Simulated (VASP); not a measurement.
# SrNbO3: how cutoff and mesh change the relaxed cell

How far does the relaxed cell of SrNbO3 depend on cutoff and k mesh? The starting structure is a computed structure from the Materials Project. The first relaxation on each setting starts from this cell expanded by 3 % in volume.

Method: Kohn-Sham DFT with plane waves and PAW; PBEsol, in VASP 6.6.1.

## (1) The starting structure

The structure is cubic, space group Pm-3m (No. 221). Conventional cell: a = 4.070 Å, b = 4.070 Å, c = 4.070 Å, α = 90.00°, β = 90.00°, γ = 90.00°. Nearest to Nb lie 6 O at 2.03 Å. Nearest to Sr lie 12 O at 2.88 Å. O has 2 Nb at 2.03 Å and 4 Sr at 2.88 Å nearest. Farther neighbours and most contacts between anions are not listed.

Structure file:

```cif
data_structure
_symmetry_space_group_name_H-M 'Pm-3m'
_symmetry_Int_Tables_number 221
_cell_length_a 4.0697
_cell_length_b 4.0697
_cell_length_c 4.0697
_cell_angle_alpha 90.000
_cell_angle_beta 90.000
_cell_angle_gamma 90.000
_cell_volume 67.40
loop_
_atom_site_label
_atom_site_type_symbol
_atom_site_symmetry_multiplicity
_atom_site_Wyckoff_symbol
_atom_site_fract_x
_atom_site_fract_y
_atom_site_fract_z
_atom_site_occupancy
Nb1 Nb 1 a 0.00000 0.00000 0.00000 1
Sr1 Sr 1 b 0.50000 0.50000 0.50000 1
O1 O 3 d 0.50000 0.00000 0.00000 1
```

## (2) Reference relaxation

This run starts from the cell of an earlier relaxation, which isn't shown; the restart sets up the plane waves anew.

INCAR reads:

```
SYSTEM = SrNbO3
PREC = Accurate
ENCUT = 520
EDIFF = 1E-06
NELM = 100
ISMEAR = 1
SIGMA = 0.15
LREAL = .FALSE.
ALGO = Normal
GGA = PS
NBANDS = 26
LASPH = .TRUE.
LORBIT = 11
LWAVE = .FALSE.
LCHARG = .FALSE.
KPAR = 8
IBRION = 2
NSW = 50
ISIF = 3
EDIFFG = -0.006
```

POSCAR reads:

```
SrNbO3
1.0
    4.0175978752      0.0000000000      0.0000000000
    0.0000000000      4.0175978752      0.0000000000
    0.0000000000      0.0000000000      4.0175978752
Nb Sr O
1 1 3
Direct
    0.0000000000      0.0000000000      0.0000000000
    0.5000000000      0.5000000000      0.5000000000
    0.5000000000      0.0000000000      0.0000000000
    0.0000000000      0.0000000000      0.5000000000
    0.0000000000      0.5000000000      0.0000000000
```

KPOINTS reads:

```
Automatic mesh
0
Gamma
8 8 8
0 0 0
```

PAW data sets: Nb_sv, Sr_sv and O (PBE family, release 64).

On the command line:

```
mpirun -np 8 vasp_std
```

The log of the run:

```text
[banner, memory and clock lines left out]
running    8 mpi-ranks, on    1 nodes
 distrk:  each k-point on    1 cores,    8 groups
 distr:  one band on    1 cores,    1 groups

 POSCAR found type information on POSCAR NbSrO
 POSCAR found :  3 types and       5 ions
|                                                                             |
|           W    W    AA    RRRRR   N    N  II  N    N   GGGG   !!!           |
|           W    W   A  A   R    R  NN   N  II  NN   N  G    G  !!!           |
|           W    W  A    A  R    R  N N  N  II  N N  N  G       !!!           |
|           W WW W  AAAAAA  RRRRR   N  N N  II  N  N N  G  GGG   !            |
|           WW  WW  A    A  R   R   N   NN  II  N   NN  G    G                |
|           W    W  A    A  R    R  N    N  II  N    N   GGGG   !!!           |
|                                                                             |
|     For optimal performance we recommend to set                             |
|       NCORE = 2 up to number-of-cores-per-socket                            |
|     NCORE specifies how many cores store one orbital (NPAR=cpu/NCORE).      |
|     This setting can greatly improve the performance of VASP for DFT.       |
|     The default, NCORE=1 might be grossly inefficient on modern             |
|     multi-core architectures or massively parallel machines. Do your        |
|     Unfortunately you need to use the default for GW and RPA                |
|     calculations (for HF NCORE is supported but not extensively tested      |
|     yet).                                                                   |
|                                                                             |

|                                                                             |
|               ----> ADVICE to this user running VASP <----                  |
|                                                                             |
|     You enforced a specific xc type in the INCAR file but a different       |
|     [... a line on the potential file left out ...]
|     I HOPE YOU KNOW WHAT YOU ARE DOING!                                     |
|                                                                             |

 LDA part: xc-table for (Slater+PW92), standard interpolation
 POSCAR, INCAR and KPOINTS ok, starting setup
 FFT: planning ... GRIDC
 FFT: planning ... GRID_SOFT
 FFT: planning ... GRID
 WAVECAR not read
 entering main loop
       N       E                     dE             d eps       ncg     rms          rms(c)
DAV:   1     0.358510366603E+03    0.35851E+03   -0.22674E+04  1820   0.157E+03
DAV:   2    -0.225132270074E+02   -0.38102E+03   -0.37390E+03  2256   0.486E+02
DAV:   3    -0.481954869732E+02   -0.25682E+02   -0.25451E+02  2960   0.113E+02
DAV:   4    -0.491943729826E+02   -0.99889E+00   -0.99212E+00  2838   0.182E+01
DAV:   5    -0.492173525089E+02   -0.22980E-01   -0.22613E-01  2676   0.241E+00    0.198E+01
DAV:   6    -0.432202535079E+02    0.59971E+01   -0.35899E+01  2718   0.388E+01    0.126E+01
DAV:   7    -0.430990942445E+02    0.12116E+00   -0.22450E+00  2520   0.104E+01    0.799E+00
DAV:   8    -0.430777824470E+02    0.21312E-01   -0.33545E-01  2624   0.448E+00    0.625E-01
DAV:   9    -0.430755298217E+02    0.22526E-02   -0.50327E-02  3006   0.134E+00    0.427E-01
DAV:  10    -0.430758818013E+02   -0.35198E-03   -0.52369E-03  2852   0.589E-01    0.101E-01
DAV:  11    -0.430759018902E+02   -0.20089E-04   -0.48494E-04  2684   0.209E-01    0.555E-02
DAV:  12    -0.430759192639E+02   -0.17374E-04   -0.15858E-04  2730   0.978E-02    0.158E-02
DAV:  13    -0.430759192021E+02    0.61832E-07   -0.12812E-05  2658   0.297E-02    0.927E-03
DAV:  14    -0.430759186688E+02    0.53334E-06   -0.13626E-06  1800   0.877E-03
   1 F= -.43075919E+02 E0= -.43075301E+02  d E =-.430759E+02
 curvature:   0.00 expect dE= 0.000E+00 dE for cont linesearch  0.000E+00
 trial: gam= 0.00000 g(F)=  0.000E+00 g(S)=  0.260E-04 ort = 0.000E+00 (trialstep = 0.100E+01)
 search vector abs. value=  0.260E-04
 reached required accuracy - stopping structural energy minimisation
```

Elapsed: 6.6 s, on 8 MPI ranks of Intel Xeon 6975P-C (Granite Rapids), shared host; peak memory 1.6 GiB; 48 s of CPU time.

The logs omit lines about the potential files and the build; timing stands in the text.

OUTCAR, selected parts (step 2):

```text
ion  position               nearest neighbor table
   1  0.000  0.000  0.000-   3 2.01   4 2.01   5 2.01   4 2.01   5 2.01   3 2.01   2 3.48   2 3.48
                             2 3.48   2 3.48   2 3.48   2 3.48   2 3.48   2 3.48
   2  0.500  0.500  0.500-   3 2.84   4 2.84   5 2.84   3 2.84   5 2.84   3 2.84   4 2.84   3 2.84
                             4 2.84   5 2.84   5 2.84   4 2.84   1 3.48   1 3.48   1 3.48   1 3.48
   3  0.500  0.000  0.000-   1 2.01   1 2.01   2 2.84   2 2.84   2 2.84   2 2.84
   4  0.000  0.000  0.500-   1 2.01   1 2.01   2 2.84   2 2.84   2 2.84   2 2.84
   5  0.000  0.500  0.000-   1 2.01   1 2.01   2 2.84   2 2.84   2 2.84   2 2.84

  LATTYP: Found a simple cubic cell.
 ALAT       =     4.0175978752

 Subroutine GETGRP returns: Found 48 space group operations
 (whereof 48 operations were pure point group operations)

The static configuration has the point symmetry O_h .

 Found     35 irreducible k-points:

   k-points           NKPTS =     35   k-points in BZ     NKDIM =     35   number of bands    NBANDS=     26

   dimension x,y,z NGX =    30 NGY =   30 NGZ =   30
   dimension x,y,z NGXF=    60 NGYF=   60 NGZF=   60

   ENCUT  =  520.0 eV  38.22 Ry    6.18 a.u.   7.47  7.47  7.47*2*pi/ulx,y,z

   NELECT =      41.0000    total number of electrons

 k-points in reciprocal lattice and weights: Automatic mesh
   0.00000000  0.00000000  0.00000000       0.002
   0.12500000  0.00000000  0.00000000       0.012
   0.25000000  0.00000000  0.00000000       0.012
   0.37500000  0.00000000  0.00000000       0.012
   0.50000000  0.00000000  0.00000000       0.006
   0.12500000  0.12500000  0.00000000       0.023
   0.25000000  0.12500000  0.00000000       0.047
   0.37500000  0.12500000  0.00000000       0.047
   0.50000000  0.12500000  0.00000000       0.023
[...]
0.50000000  0.50000000  0.37500000       0.012
   0.50000000  0.50000000  0.50000000       0.002

 average (electrostatic) potential at core
       1 -82.3713       2 -34.3484       3 -69.1865       4 -69.1865       5 -69.1865

 E-fermi :   7.9670

 k-point     1 :       0.0000    0.0000    0.0000
  band No.  band energies     occupation
    ...
     19       3.7289      2.00000
     20       3.7289      2.00000
     21       6.5278      2.00000
     22       6.5278      2.00000
     23       6.5278      2.00000
     24       9.4039     -0.00000
     25       9.4039     -0.00000
     26       9.4352     -0.00000

 k-point     2 :       0.1250    0.0000    0.0000
  band No.  band energies     occupation
    ...
     19       3.6633      2.00000
     20       3.6633      2.00000
     21       6.5691      2.00000
     22       6.9626      2.00000
     23       6.9626      2.00000
     24       9.6260     -0.00000
     25       9.6584     -0.00000
     26       9.7899     -0.00000

 k-point     3 :       0.2500    0.0000    0.0000
  band No.  band energies     occupation
    ...
     19       3.5805      2.00000
     20       3.5805      2.00000
     21       6.6740      2.00000
     22       7.9104      1.59113
     23       7.9104      1.59113
     24      10.1901     -0.00000
     25      10.2693     -0.00000
     26      10.6989     -0.00000

  Total        0.0299765      0.0299765      0.0299765     -0.0000000     -0.0000000      0.0000000
  in kB        0.7406132      0.7406132      0.7406132     -0.0000000     -0.0000000      0.0000000
  external PRESSURE =       0.7406132 kB  Pullay stress =       0.0000000 kB

  energy-cutoff  :      520.00
  volume of cell :       64.85
      direct lattice vectors                 reciprocal lattice vectors
     4.017597875  0.000000000  0.000000000     0.248904950  0.000000000  0.000000000
     0.000000000  4.017597875  0.000000000     0.000000000  0.248904950  0.000000000
     0.000000000  0.000000000  4.017597875     0.000000000  0.000000000  0.248904950

 POSITION                                       TOTAL-FORCE (eV/Angst)
 -----------------------------------------------------------------------------------
      0.00000      0.00000      0.00000         0.000000      0.000000      0.000000
      2.00880      2.00880      2.00880         0.000000      0.000000      0.000000
      2.00880      0.00000      0.00000         0.000000      0.000000      0.000000
      0.00000      0.00000      2.00880         0.000000      0.000000      0.000000
      0.00000      2.00880      0.00000         0.000000      0.000000      0.000000
 -----------------------------------------------------------------------------------
    total drift:                                0.000000     -0.000000      0.000000

  FREE ENERGIE OF THE ION-ELECTRON SYSTEM (eV)
  ---------------------------------------------------
  free  energy   TOTEN  =       -43.0759186688 eV

  energy  without entropy=      -43.0740650885  energy(sigma->0) =      -43.07530081

 reached required accuracy - stopping structural energy minimisation

 total charge
# of ion       s       p       d       tot
------------------------------------------
    1        2.190   6.124   2.271  10.586
    2        1.993   5.746   0.191   7.930
    3        1.557   3.478   0.000   5.036
    4        1.557   3.478   0.000   5.036
    5        1.557   3.478   0.000   5.036
--------------------------------------------------
tot          8.855  22.305   2.463  33.623

[... 3 further parts left out ...]
```

CONTCAR:

```
SrNbO3
   1.00000000000000
     4.0175978751999999    0.0000000000000000    0.0000000000000000
     0.0000000000000000    4.0175978751999999    0.0000000000000000
     0.0000000000000000    0.0000000000000000    4.0175978751999999
  Nb              Sr              O
     1     1     3
Direct
     0.0000000000000000    0.0000000000000000    0.0000000000000000
     0.5000000000000000    0.5000000000000000    0.5000000000000000
     0.5000000000000000    0.0000000000000000    0.0000000000000000
     0.0000000000000000    0.0000000000000000    0.5000000000000000
     0.0000000000000000    0.5000000000000000    0.0000000000000000
```

This run has no spin polarisation. Its electron count is odd, so without a moment it is a metal by construction. The PAW data sets were made with PBE, which is usual practice but a small mismatch for other functionals. The run keeps the 48 symmetry operations of its start, so it cannot find a distortion of lower symmetry.

The reference relaxation ends at 12.970 Å³ an atom.

## (3) Relaxation with a cutoff of 400 eV

Against step 2 the input has ENCUT = 400. This run starts from the cell of an earlier relaxation, which isn't shown; the restart sets up the plane waves anew.

Changes to INCAR since step 2:

```diff
@@ -2,3 +2,3 @@
 PREC = Accurate
-ENCUT = 520
+ENCUT = 400
 EDIFF = 1E-06
```

Changes to POSCAR since step 2:

```diff
@@ -2,5 +2,5 @@
 1.0
-    4.0175978752      0.0000000000      0.0000000000
-    0.0000000000      4.0175978752      0.0000000000
-    0.0000000000      0.0000000000      4.0175978752
+    3.9994912320      0.0000000000      0.0000000000
+    0.0000000000      3.9994912320      0.0000000000
+    0.0000000000      0.0000000000      3.9994912320
 Nb Sr O
```

KPOINTS is that of step 2.

On the command line:

```
mpirun -np 8 vasp_std
```

The log of the run:

```text
[banner, memory and clock lines left out]
running    8 mpi-ranks, on    1 nodes
[...]
[... a notice as in an earlier step ...]

 [... a notice as in an earlier step ...]

 LDA part: xc-table for (Slater+PW92), standard interpolation
 POSCAR, INCAR and KPOINTS ok, starting setup
[...]
entering main loop
       N       E                     dE             d eps       ncg     rms          rms(c)
DAV:   1     0.299966705297E+03    0.29997E+03   -0.20054E+04  1820   0.128E+03
DAV:   2    -0.278592801229E+02   -0.32783E+03   -0.32178E+03  2328   0.415E+02
DAV:   3    -0.483624504122E+02   -0.20503E+02   -0.20352E+02  2976   0.964E+01
DAV:   4    -0.491095982599E+02   -0.74715E+00   -0.74302E+00  2864   0.153E+01
[...]
DAV:  12    -0.431102843361E+02   -0.11448E-04   -0.13181E-04  2844   0.881E-02    0.141E-02
DAV:  13    -0.431102856413E+02   -0.13052E-05   -0.11911E-05  2486   0.275E-02    0.968E-03
DAV:  14    -0.431102851917E+02    0.44965E-06   -0.12337E-06  1740   0.784E-03
[...]
2 F= -.43102530E+02 E0= -.43101972E+02  d E =0.775505E-02
 trial-energy change:    0.007755  1 .order    0.007962   -0.021990    0.037914
 step:   0.3719(harm=  0.3671)  dis= 0.00000  next Energy=   -43.114385 (dE=-0.410E-02)
[...]
N       E                     dE             d eps       ncg     rms          rms(c)
DAV:   1    -0.431761315537E+02   -0.73601E-01   -0.19922E+00  2050   0.128E+01    0.205E+00
DAV:   2    -0.431263620677E+02    0.49769E-01   -0.19672E-01  2434   0.333E+00    0.791E-01
DAV:   3    -0.431134079729E+02    0.12954E-01   -0.36431E-02  3050   0.159E+00    0.384E-01
DAV:   4    -0.431136066049E+02   -0.19863E-03   -0.75195E-03  3052   0.404E-01    0.314E-01
DAV:   5    -0.431141423427E+02   -0.53574E-03   -0.75884E-04  3212   0.152E-01    0.189E-01
DAV:   6    -0.431144206957E+02   -0.27835E-03   -0.11837E-03  3186   0.166E-01    0.272E-02
DAV:   7    -0.431144135235E+02    0.71722E-05   -0.77953E-05  2210   0.564E-02    0.133E-02
DAV:   8    -0.431144133729E+02    0.15061E-06   -0.15408E-05  2816   0.251E-02    0.579E-03
DAV:   9    -0.431144127157E+02    0.65717E-06   -0.17772E-06  1406   0.944E-03
   3 F= -.43114413E+02 E0= -.43113838E+02  d E =-.412752E-02
[...]
reached required accuracy - stopping structural energy minimisation
```

Elapsed: 10 s, on 8 MPI ranks; peak memory 1.6 GiB; 76 s of CPU time.

OUTCAR, selected parts (step 3):

```text
  Total       -0.0058573     -0.0058573     -0.0058573      0.0000000      0.0000000     -0.0000000
  in kB       -0.1480739     -0.1480739     -0.1480739      0.0000000      0.0000000     -0.0000000
  external PRESSURE =      -0.1480739 kB  Pullay stress =       0.0000000 kB

 POSITION                                       TOTAL-FORCE (eV/Angst)
 -----------------------------------------------------------------------------------
      0.00000      0.00000      0.00000         0.000000      0.000000      0.000000
      1.99349      1.99349      1.99349        -0.000000     -0.000000      0.000000
      1.99349      0.00000      0.00000         0.000000      0.000000      0.000000
     -0.00000     -0.00000      1.99349        -0.000000     -0.000000      0.000000
     -0.00000      1.99349     -0.00000         0.000000      0.000000      0.000000
 -----------------------------------------------------------------------------------
    total drift:                               -0.000000      0.000000     -0.000000

  FREE ENERGIE OF THE ION-ELECTRON SYSTEM (eV)
  ---------------------------------------------------
  free  energy   TOTEN  =       -43.1144127157 eV

  energy  without entropy=      -43.1126882874  energy(sigma->0) =      -43.11383791

[... 2 parts as in an earlier step ...]

[... 2 further parts left out ...]
[key lines of the parts left out:]
E-fermi :   8.2410
```

With a cutoff of 400 eV the cell ends at 12.675 Å³ an atom, -2.27 % from the reference.

## (4) Relaxation with a 4×4×4 mesh

Against step 2 the input has a 4×4×4 mesh. This run starts from the cell of an earlier relaxation, which isn't shown; the restart sets up the plane waves anew.

Changes to INCAR since step 3:

```diff
@@ -2,3 +2,3 @@
 PREC = Accurate
-ENCUT = 400
+ENCUT = 520
 EDIFF = 1E-06
```

Changes to POSCAR since step 3:

```diff
@@ -2,5 +2,5 @@
 1.0
-    3.9994912320      0.0000000000      0.0000000000
-    0.0000000000      3.9994912320      0.0000000000
-    0.0000000000      0.0000000000      3.9994912320
+    4.0227717658      0.0000000000      0.0000000000
+    0.0000000000      4.0227717658      0.0000000000
+    0.0000000000      0.0000000000      4.0227717658
 Nb Sr O
```

KPOINTS reads:

```
Automatic mesh
0
Gamma
4 4 4
0 0 0
```

On the command line:

```
mpirun -np 8 vasp_std
```

The log of the run:

```text
[... set-up lines as in an earlier step ...]
 entering main loop
       N       E                     dE             d eps       ncg     rms          rms(c)
DAV:   1     0.367323974932E+03    0.36732E+03   -0.22971E+04   520   0.156E+03
DAV:   2    -0.230119642147E+02   -0.39034E+03   -0.38202E+03   658   0.477E+02
DAV:   3    -0.480086137435E+02   -0.24997E+02   -0.24774E+02   840   0.114E+02
DAV:   4    -0.490980158233E+02   -0.10894E+01   -0.10803E+01   814   0.194E+01
[...]
DAV:  11    -0.429104568278E+02   -0.36145E-04   -0.27434E-04   820   0.143E-01    0.402E-02
DAV:  12    -0.429104767268E+02   -0.19899E-04   -0.68662E-05   728   0.655E-02    0.142E-02
DAV:  13    -0.429104776700E+02   -0.94316E-06   -0.64898E-06   768   0.189E-02
   1 F= -.42910478E+02 E0= -.42907985E+02  d E =-.429105E+02
[...]
reached required accuracy - stopping structural energy minimisation
```

It took 3.2 s on 8 MPI ranks; peak memory 1.4 GiB.

Parts of OUTCAR (step 4):

```text
  Total       -0.0182230     -0.0182230     -0.0182230      0.0000000      0.0000000     -0.0000000
  in kB       -0.4484909     -0.4484909     -0.4484909      0.0000000      0.0000000     -0.0000000
  external PRESSURE =      -0.4484909 kB  Pullay stress =       0.0000000 kB

 POSITION                                       TOTAL-FORCE (eV/Angst)
 -----------------------------------------------------------------------------------
      0.00000      0.00000      0.00000         0.000000      0.000000      0.000000
      2.01139      2.01139      2.01139         0.000000      0.000000      0.000000
      2.01139      0.00000      0.00000         0.000000      0.000000      0.000000
      0.00000      0.00000      2.01139         0.000000      0.000000      0.000000
      0.00000      2.01139      0.00000         0.000000      0.000000      0.000000
 -----------------------------------------------------------------------------------
    total drift:                                0.000000     -0.000000      0.000000

  FREE ENERGIE OF THE ION-ELECTRON SYSTEM (eV)
  ---------------------------------------------------
  free  energy   TOTEN  =       -42.9104776700 eV

  energy  without entropy=      -42.9029993042  energy(sigma->0) =      -42.90798488

[... 1 part as in an earlier step ...]

[... 3 further parts left out ...]
[key lines of the parts left out:]
E-fermi :   7.9258
```

With a 4×4×4 mesh the cell ends at 13.020 Å³ an atom, +0.39 % from the reference.

(Part 1 of 2 ends here.)

[Lines on the potential files, build, host, timing and source positions are cut from VASP's logs without a mark.]

[Logs are printed without paths, hosts, clocks, repeated set-up lines and the standing remarks that a program may print on its own settings, such as how far it seeks lower states.]

[Hosts, paths, dates, database ids (printed as entryN), source tags and the programs' standing remarks are cut or masked in the printed files.]
